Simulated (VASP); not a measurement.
# Cs2AgSbCl6 (Fm-3m) in VASP: single point with PBEsol

Aim: the single point of Cs2AgSbCl6 with PBEsol.

Everything below comes from runs of VASP 6.6.1. Logs are shortened: lines on timing, memory, paths and dates and some standing lists are left out, and cuts for length are marked.

## Step 1: The cell of the first run

It takes space group Fm-3m (No. 225, cubic). The conventional cell has a = 10.573 Å, b = 10.573 Å, c = 10.573 Å, α = 90.00°, β = 90.00°, γ = 90.00°. Cs (site symmetry -43m) has 12 Cl at 3.74 Å and 4 Ag at 4.58 Å and 4 Sb at 4.58 Å within 4.9 Å. Within 3.5 Å of Ag (site symmetry m-3m) lie 6 Cl at 2.65 Å. Sb (site symmetry m-3m) has 6 Cl at 2.64 Å within 3.5 Å. Cl (site symmetry 4mm) has 1 Sb at 2.64 Å and 1 Ag at 2.65 Å within 3.5 Å.

## Step 2: Single point, PBEsol

Input file POSCAR:

```
Cs2AgSbCl6
1.0
    0.0000000000      5.2864523552      5.2864523552
    5.2864523552      0.0000000000      5.2864523552
    5.2864523552      5.2864523552      0.0000000000
Cs Ag Sb Cl
2 1 1 6
Direct
    0.2500000000      0.2500000000      0.2500000000
    0.7500000000      0.7500000000      0.7500000000
    0.5000000000      0.5000000000      0.5000000000
    0.0000000000      0.0000000000      0.0000000000
    0.7502256557      0.2497743443      0.2497743443
    0.2497743443      0.7502256557      0.2497743443
    0.2497743443      0.7502256557      0.7502256557
    0.7502256557      0.2497743443      0.7502256557
    0.2497743443      0.2497743443      0.7502256557
    0.7502256557      0.7502256557      0.2497743443
```

Input file INCAR.step1:

```
ALGO = Normal
EDIFF = 1E-6
ENCUT = 520
GGA = PS
ISIF = 2
ISMEAR = 0
LASPH = True
LCHARG = True
LMAXMIX = 4
LREAL = False
LWAVE = False
NBANDS = 49
NELM = 60
PREC = Accurate
SIGMA = 0.02
```

Input file KPOINTS.step1:

```
k-points
0
Gamma
  6 6 6
```

Input file INCAR.step2:

```
ALGO = Normal
EDIFF = 1E-6
ENCUT = 520
GGA = PS
ICHARG = 11
ISIF = 2
ISMEAR = -5
LASPH = True
LCHARG = False
LMAXMIX = 4
LORBIT = 11
LREAL = False
LWAVE = False
NBANDS = 49
NEDOS = 1001
NELM = 60
PREC = Accurate
SIGMA = 0.02
```

Input file KPOINTS.step2:

```
k-points
0
Gamma
  9 9 9
```

Potentials or basis: VASP PAW PBE potentials, release 64 (Cs_sv, Ag, Sb, Cl).

Command:

```console
$ cat potpaw_PBE.64/Cs_sv/POTCAR potpaw_PBE.64/Ag/POTCAR potpaw_PBE.64/Sb/POTCAR potpaw_PBE.64/Cl/POTCAR > POTCAR
$ cp INCAR.step1 INCAR
$ cp KPOINTS.step1 KPOINTS
$ mpirun -np 1 vasp_std > vasp.out
$ cp INCAR.step2 INCAR
$ cp KPOINTS.step2 KPOINTS
$ mpirun -np 1 vasp_std > vasp.out
```

OUTCAR:

```text
EDIFF = 1E-6
   ENCUT = 520
   GGA = PS
   ICHARG = 11
   ISIF = 2
   ISMEAR = -5
   LASPH = True
   LORBIT = 11
   LREAL = False
   NELM = 60
   PREC = Accurate

 ion  position               nearest neighbor table
   1  0.250  0.250  0.250-
   2  0.750  0.750  0.750-
   3  0.500  0.500  0.500-   5 2.65   6 2.65   7 2.65   8 2.65   9 2.65  10 2.65
   4  0.000  0.000  0.000-   5 2.64   6 2.64   7 2.64   8 2.64   9 2.64  10 2.64
   5  0.750  0.250  0.250-   4 2.64   3 2.65
   6  0.250  0.750  0.250-   4 2.64   3 2.65
   7  0.250  0.750  0.750-   4 2.64   3 2.65
   8  0.750  0.250  0.750-   4 2.64   3 2.65
   9  0.250  0.250  0.750-   4 2.64   3 2.65
  10  0.750  0.750  0.250-   4 2.64   3 2.65

  LATTYP: Found a face centered cubic cell.
 ALAT       =    10.5729047104

  Lattice vectors:

 A1 = (   0.0000000000,   5.2864523552,   5.2864523552)
 A2 = (   5.2864523552,   0.0000000000,   5.2864523552)
 A3 = (   5.2864523552,   5.2864523552,   0.0000000000)

Analysis of symmetry for initial positions (statically):
=====================================================================
 Subroutine PRICEL returns:
 Original cell was already a primitive cell.

 Routine SETGRP: Setting up the symmetry group for a
 face centered cubic supercell.

 Subroutine GETGRP returns: Found 48 space group operations
 (whereof 48 operations were pure point group operations)
 out of a pool of 48 trial point group operations.

The static configuration has the point symmetry O_h .

Analysis of symmetry for dynamics (positions and initial velocities):
=====================================================================
 Subroutine PRICEL returns:
 Original cell was already a primitive cell.

 Routine SETGRP: Setting up the symmetry group for a
 face centered cubic supercell.

 Subroutine GETGRP returns: Found 48 space group operations
 (whereof 48 operations were pure point group operations)
 out of a pool of 48 trial point group operations.

The dynamic configuration has the point symmetry O_h .

 Subroutine INISYM returns: Found 48 space group operations
 (whereof 48 operations are pure point group operations),
[... 128 lines left out ...]
   EFERMI =   0.00;   METHOD = LEGACY
   ISMEAR =    -5;   SIGMA  =   0.02  broadening in eV -4-tet -1-fermi 0-gaus
   EFERMI_NEDOS =   21; number of points for ismear=-14 and -15
   IALGO  =     38    algorithm
   IMIX   =      4    mixing-type and parameters
     AMIX     =   0.40;   BMIX     =  1.00
     AMIX_MAG =   1.60;   BMIX_MAG =  1.00
  volume/ion in A,a.u.               =      29.55       199.40
  Fermi-wavevector in a.u.,A,eV,Ry     =   1.041130  1.967451 14.748063  1.083952
  Thomas-Fermi vector in A             =   2.175737
   LORBIT       =     11    0 simple, 1 ext, 2 COOP (PROOUT), +10 PAW based schemes
   GGA     = PS    functional components
   LHFCALC =     F    Hartree Fock is set to
   AEXX    =    0.0000 exact exchange contribution
   IVDW    =     0    specifies the selected vdW correction
   LEPSILON=     F    determine dielectric tensor
   LRPA    =     F    only Hartree local field effects (RPA)
 non-spin polarized calculation
 Fermi weights with tetrahedron method with Bloechl corrections
  energy-cutoff  :      520.00
  volume of cell :      295.48
 maximum number of plane-waves:      7996

 number of electron      75.9999988 magnetization

 Free energy of the ion-electron system (eV)
  ---------------------------------------------------
  ext. energy  EPLUGINS =         0.00000000
  ---------------------------------------------------
  free energy    TOTEN  =       -34.69688237 eV

  energy without entropy =      -34.69688237  energy(sigma->0) =      -34.69688237

 E-fermi :   2.3669     XC(G=0):  -8.6957

 val. band max:        2.3608610969   @ k =  -0.4444   0.4444   0.0000
 cond. band min:       3.5609742631   @ k =   0.4444   0.0000   0.0000
 fundamental gap:      1.2001131663
 Fermi energy:         2.3668658520

 k-point     1 :       0.0000    0.0000    0.0000
  band No.  band energies     occupation
      1     -18.5130      2.00000
      2     -18.4961      2.00000
      3     -13.1948      2.00000
      4     -12.5651      2.00000
      5     -12.5651      2.00000
      6     -12.5651      2.00000
[... 1237 lines left out ...]
     48       8.6587      0.00000
     49       8.9043      0.00000

 [... further k-points ...]

------------------------ aborting loop because EDIFF is reached ----------------------------------------

  FORCE on cell =-STRESS in cart. coord.  units (eV):
  Direction    XX          YY          ZZ          XY          YZ          ZX
  --------------------------------------------------------------------------------------
  -------------------------------------------------------------------------------------
  Total       -0.1132937     -0.1132937     -0.1132937     -0.0000000      0.0000000     -0.0000000
  in kB       -0.6143180     -0.6143180     -0.6143180     -0.0000000      0.0000000     -0.0000000
  external PRESSURE =      -0.6143180 kB  Pullay stress =       0.0000000 kB

 VOLUME and BASIS-vectors are now :
 -----------------------------------------------------------------------------
  energy-cutoff  :      520.00
  volume of cell :      295.48
      direct lattice vectors                 reciprocal lattice vectors
     0.000000000  5.286452355  5.286452355    -0.094581388  0.094581388  0.094581388
     5.286452355  0.000000000  5.286452355     0.094581388 -0.094581388  0.094581388
     5.286452355  5.286452355  0.000000000     0.094581388  0.094581388 -0.094581388

 POSITION                                       TOTAL-FORCE (eV/Angst)
 -----------------------------------------------------------------------------------
      2.64323      2.64323      2.64323        -0.000000     -0.000000     -0.000000
      7.92968      7.92968      7.92968        -0.000000     -0.000000      0.000000
      5.28645      5.28645      5.28645        -0.000000     -0.000000      0.000000
      0.00000      0.00000      0.00000        -0.000000     -0.000000     -0.000000
      2.64084      5.28645      5.28645        -0.008648     -0.000000      0.000000
      5.28645      2.64084      5.28645        -0.000000     -0.008648      0.000000
      7.93206      5.28645      5.28645         0.008648     -0.000000      0.000000
      5.28645      7.93206      5.28645        -0.000000      0.008648      0.000000
      5.28645      5.28645      2.64084        -0.000000     -0.000000     -0.008648
      5.28645      5.28645      7.93206        -0.000000     -0.000000      0.008648
 -----------------------------------------------------------------------------------
    total drift:                                0.000000      0.000000      0.000000

  FREE ENERGIE OF THE ION-ELECTRON SYSTEM (eV)
  ---------------------------------------------------
  free  energy   TOTEN  =       -34.6968823684 eV

  energy  without entropy=      -34.6968823684  energy(sigma->0) =      -34.69688237

 total charge

# of ion       s       p       d       tot
------------------------------------------
    1        1.842   4.698   0.020   6.559
    2        1.842   4.698   0.020   6.559
    3        0.239   0.194   9.318   9.751
    4        1.377   0.756   0.076   2.209
    5        1.592   3.484   0.000   5.076
    6        1.592   3.484   0.000   5.076
    7        1.592   3.484   0.000   5.076
    8        1.592   3.484   0.000   5.076
    9        1.592   3.484   0.000   5.076
   10        1.592   3.484   0.000   5.076
--------------------------------------------------
tot         14.854  31.249   9.434  55.537
```

OUTCAR.step1:

```text
EDIFF = 1E-6
   ENCUT = 520
   GGA = PS
   ISIF = 2
[... 1074 lines left out ...]
      7.93206      5.28645      5.28645         0.008422      0.000000      0.000000
      5.28645      7.93206      5.28645         0.000000      0.008422      0.000000
      5.28645      5.28645      2.64084         0.000000      0.000000     -0.008422
      5.28645      5.28645      7.93206         0.000000      0.000000      0.008422
 -----------------------------------------------------------------------------------
    total drift:                                0.000000      0.000000      0.000000

  FREE ENERGIE OF THE ION-ELECTRON SYSTEM (eV)
  ---------------------------------------------------
  free  energy   TOTEN  =       -34.6969100047 eV

  energy  without entropy=      -34.6969100047  energy(sigma->0) =      -34.69691000
```

OSZICAR.step1:

```text
N       E                     dE             d eps       ncg     rms          rms(c)
DAV:   1     0.543565036091E+03    0.54357E+03   -0.32320E+04  1568   0.133E+03
DAV:   2     0.166532197914E+02   -0.52691E+03   -0.51080E+03  2004   0.248E+02
DAV:   3    -0.352126971832E+02   -0.51866E+02   -0.51583E+02  1886   0.881E+01
DAV:   4    -0.361364502778E+02   -0.92375E+00   -0.92194E+00  1934   0.134E+01
DAV:   5    -0.361563481473E+02   -0.19898E-01   -0.19887E-01  1936   0.198E+00    0.114E+01
DAV:   6    -0.347558632814E+02    0.14005E+01   -0.30025E+00  1843   0.880E+00    0.756E+00
DAV:   7    -0.346985106156E+02    0.57353E-01   -0.10782E+00  1936   0.358E+00    0.325E+00
DAV:   8    -0.346947184651E+02    0.37922E-02   -0.86766E-02  1909   0.111E+00    0.926E-01
DAV:   9    -0.346962384322E+02   -0.15200E-02   -0.73058E-03  1951   0.387E-01    0.185E-01
DAV:  10    -0.346966678349E+02   -0.42940E-03   -0.10262E-03  1963   0.146E-01    0.105E-01
DAV:  11    -0.346969028435E+02   -0.23501E-03   -0.34576E-04  1966   0.896E-02    0.210E-02
DAV:  12    -0.346969028465E+02   -0.30532E-08   -0.12497E-05  1856   0.174E-02    0.134E-02
DAV:  13    -0.346969083153E+02   -0.54688E-05   -0.60075E-06  1840   0.102E-02    0.474E-03
DAV:  14    -0.346969099344E+02   -0.16191E-05   -0.20858E-06  1440   0.692E-03    0.173E-03
DAV:  15    -0.346969100047E+02   -0.70258E-07   -0.18110E-07  1216   0.185E-03
   1 F= -.34696910E+02 E0= -.34696910E+02  d E =-.251445E-20
```

Run time: 6.5 min. Hardware: 1 thread of AMD EPYC 9R45 (Zen 5), shared host; peak memory 0.68 GiB.

Results:

```
Valence electrons inside the program's atomic spheres : Cs 6.56; Ag 9.75; Sb 2.21; Cl 5.08
```

Levels at points of the mesh, in eV from the valence-band top:
| k point | band 35 | band 36 | band 37 | band 38 | band 39 | band 40 | band 41 | band 42 |
| --- | --- | --- | --- | --- | --- | --- | --- | --- |
| (0.00, 0.00, 0.00) | -2.12 | -2.12 | -1.13 | -1.13 | 2.05 | 2.05 | 2.05 | 3.67 |

Caveat: the PAW data sets were made with another functional, which shifts forces and pressure a little; spin-orbit coupling is left out, which moves the levels of the heavy elements.
